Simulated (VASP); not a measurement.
# YAu (P4/mmm) in VASP: further runs, part 3 of 3

VASP 6.6.1. The steps go on from the part before.

### Step 5. Single point, PBEsol

Input file INCAR:

```
SYSTEM = YAu
PREC = Accurate ; ENCUT = 520
EDIFF = 1E-6 ; ISMEAR = 0
SIGMA = 0.15 ; LREAL = .FALSE.
LASPH = .TRUE. ; NELM = 60
ALGO = Fast ; ISIF = 2
LWAVE = .FALSE. ; LCHARG = .TRUE.
GGA = PS ; LELF = .TRUE.
LVHAR = .TRUE. ; NBANDS = 18
```

Input file KPOINTS:

```
regular mesh
0
G
  16 16 16
  0 0 0
```

Input file POSCAR:

```
YAu
1.0
    3.4477076006      0.0000000000      0.0000000000
    0.0000000000      3.4477076006      0.0000000000
    0.0000000000      0.0000000000      3.7924783607
Y Au
1 1
Direct
    0.5000000000      0.5000000000      0.5000000000
    0.0000000000      0.0000000000      0.0000000000
```

Potentials or basis: VASP PAW PBE potentials, release 64 (Y_sv, Au).

Launch:

```bash
cat potpaw_PBE.64/Y_sv/POTCAR potpaw_PBE.64/Au/POTCAR > POTCAR
mpirun -np 1 vasp_std > vasp.out
```

OUTCAR:

```text
SYSTEM = YAu
   PREC = Accurate
   ENCUT = 520
   EDIFF = 1E-6
   ISMEAR = 0
   LREAL = .FALSE.
   LASPH = .TRUE.
   NELM = 60
   ISIF = 2
   GGA = PS

 ion  position               nearest neighbor table
   1  0.500  0.500  0.500-   2 3.09   2 3.09   2 3.09   2 3.09   2 3.09   2 3.09   2 3.09   2 3.09

   2  0.000  0.000  0.000-   1 3.09   1 3.09   1 3.09   1 3.09   1 3.09   1 3.09   1 3.09   1 3.09

  LATTYP: Found a simple tetragonal cell.
 ALAT       =     3.4477076006
 C/A-ratio  =     1.1000000000

  Lattice vectors:

 A1 = (   3.4477076006,   0.0000000000,   0.0000000000)
[... 676 lines left out ...]
      6       1.0856      2.00000
[... 10 lines left out ...]
     17      15.6364      0.00000
     18      16.7279      0.00000

 [... further k-points ...]
[... 5 lines left out ...]
  --------------------------------------------------------------------------------------
  -------------------------------------------------------------------------------------
  Total        0.1519810      0.1519810     -1.2277786      0.0000000      0.0000000     -0.0000000
  in kB        5.4015200      5.4015200    -43.6361763      0.0000000      0.0000000     -0.0000000
  external PRESSURE =     -10.9443788 kB  Pullay stress =       0.0000000 kB

 VOLUME and BASIS-vectors are now :
 -----------------------------------------------------------------------------
  energy-cutoff  :      520.00
  volume of cell :       45.08
      direct lattice vectors                 reciprocal lattice vectors
     3.447707601  0.000000000  0.000000000     0.290047799  0.000000000  0.000000000
     0.000000000  3.447707601  0.000000000     0.000000000  0.290047799  0.000000000
     0.000000000  0.000000000  3.792478361     0.000000000  0.000000000  0.263679817

 POSITION                                       TOTAL-FORCE (eV/Angst)
 -----------------------------------------------------------------------------------
      1.72385      1.72385      1.89624         0.000000      0.000000      0.000000
      0.00000      0.00000      0.00000         0.000000      0.000000      0.000000
 -----------------------------------------------------------------------------------
    total drift:                               -0.000000      0.000000      0.000000

  FREE ENERGIE OF THE ION-ELECTRON SYSTEM (eV)
  ---------------------------------------------------
  free  energy   TOTEN  =       -12.4453155865 eV

  energy  without entropy=      -12.4324386813  energy(sigma->0) =      -12.43887713
```

OSZICAR:

```text
N       E                     dE             d eps       ncg     rms          rms(c)
DAV:   1     0.102001125737E+03    0.10200E+03   -0.11276E+04 14908   0.117E+03
DAV:   2    -0.867984006444E+01   -0.11068E+03   -0.10706E+03 17760   0.263E+02
DAV:   3    -0.132174527594E+02   -0.45376E+01   -0.44796E+01 21056   0.407E+01
DAV:   4    -0.133510102352E+02   -0.13356E+00   -0.13316E+00 18010   0.565E+00
DAV:   5    -0.133533606475E+02   -0.23504E-02   -0.23497E-02 17942   0.664E-01    0.338E+01
RMM:   6    -0.125931515570E+02    0.76021E+00   -0.17865E+00 14855   0.816E+00    0.179E+01
RMM:   7    -0.124475280377E+02    0.14562E+00   -0.42235E-01 16874   0.368E+00    0.674E+00
RMM:   8    -0.124504530651E+02   -0.29250E-02   -0.14521E-01 19128   0.242E+00    0.151E+00
RMM:   9    -0.124452765310E+02    0.51765E-02   -0.36734E-02 17402   0.127E+00    0.996E-01
RMM:  10    -0.124452206637E+02    0.55867E-04   -0.82103E-03 20631   0.446E-01    0.193E-01
RMM:  11    -0.124455753724E+02   -0.35471E-03   -0.21109E-03 22466   0.185E-01    0.283E-01
RMM:  12    -0.124454016750E+02    0.17370E-03   -0.54876E-04 19411   0.161E-01    0.204E-01
RMM:  13    -0.124453599494E+02    0.41726E-04   -0.16876E-04 21013   0.810E-02    0.169E-01
RMM:  14    -0.124453394321E+02    0.20517E-04   -0.65069E-05 21023   0.408E-02    0.120E-01
RMM:  15    -0.124453158783E+02    0.23554E-04   -0.60810E-05 19362   0.518E-02    0.469E-02
RMM:  16    -0.124453146245E+02    0.12538E-05   -0.23812E-05 18588   0.275E-02    0.230E-02
RMM:  17    -0.124453151184E+02   -0.49385E-06   -0.11632E-05 17367   0.161E-02    0.304E-03
RMM:  18    -0.124453155865E+02   -0.46807E-06   -0.47016E-06 11978   0.568E-03
   1 F= -.12445316E+02 E0= -.12438877E+02  d E =-.128769E-01
```

stdout:

```text
POSCAR found type information on POSCAR Y Au
 POSCAR found :  2 types and       2 ions
 scaLAPACK will be used
 -----------------------------------------------------------------------------
|                                                                             |
|                                                                             |
[... 22 lines left out ...]
WARNING in EDDRMM: call to ZHEGV failed, returncode =   8  4     16
WARNING in EDDRMM: call to ZHEGV failed, returncode =   6  3     13
WARNING in EDDRMM: call to ZHEGV failed, returncode =   8  4     16
WARNING in EDDRMM: call to ZHEGV failed, returncode =   6  3      7
WARNING in EDDRMM: call to ZHEGV failed, returncode =   6  3     17
WARNING in EDDRMM: call to ZHEGV failed, returncode =   6  3     11
WARNING in EDDRMM: call to ZHEGV failed, returncode =   6  3     10
WARNING in EDDRMM: call to ZHEGV failed, returncode =   6  3     13
```

Run time: 2.8 min. Hardware: 1 thread of Intel Xeon 6975P-C (Granite Rapids), shared host; peak memory 0.48 GiB.

What came out:

| Property | Result |
| --- | --- |
| Free energy | -12.4453 eV |
| Pressure | -1.1 GPa |
| Band gap on the k mesh | zero (bands 11 and 12 overlap by 2.50 eV) |

Levels at points of the mesh, in eV from the Fermi level:
```tsv
k point	band 9	band 10	band 11	band 12	band 13	band 14
(0.00, 0.00, 0.00)	-4.48	-4.21	0.61	1.07	4.39	4.48
(0.50, 0.00, 0.00)	-4.29	-3.22	-2.62	0.09	0.62	1.74
(0.50, 0.50, 0.00)	-3.53	-2.29	0.55	0.55	2.12	3.54
(0.00, 0.00, 0.50)	-4.11	-3.58	-3.49	-0.24	1.87	1.87
(0.50, 0.00, 0.50)	-3.91	-2.80	-0.04	0.25	1.07	3.66
(0.50, 0.50, 0.50)	-3.52	-1.96	-1.64	-1.64	0.12	5.01
```

Caveat: the PAW data sets were made with another functional, which shifts forces and pressure a little; spin-orbit coupling is left out, which moves the levels of the heavy elements.

### Step 6. The runs side by side

```tsv
cell	gap on the mesh (eV)	pressure (GPa)
a = 3.866, b = 3.866, c = 3.016 Å, 2 atoms	none	-1.5
a = 3.261, b = 3.261, c = 4.239 Å, 2 atoms	none	-2.5
a = 3.659, b = 3.659, c = 3.367 Å, 2 atoms	none	-1.1
a = 3.448, b = 3.448, c = 3.792 Å, 2 atoms	none	-1.1
```

Alike in all rows: task single point; level PBEsol; potentials or basis VASP PAW PBE potentials, release 64 (Y_sv, Au); no spin polarisation; k mesh 16 × 16 × 16; cutoff (eV) 520; smearing gaussian 0.15 eV.

Caveats: the PAW data sets were made with another functional, which shifts forces and pressure a little; spin-orbit coupling is left out, which moves the levels of the heavy elements; the stress differs along the axes, from -7 to 9 GPa (at least some runs); the stress differs along the axes, from -9 to 1 GPa (at least some runs); the stress differs along the axes, from -3 to 2 GPa (at least some runs).

Absolute energies hang on the potentials; compare differences alone.
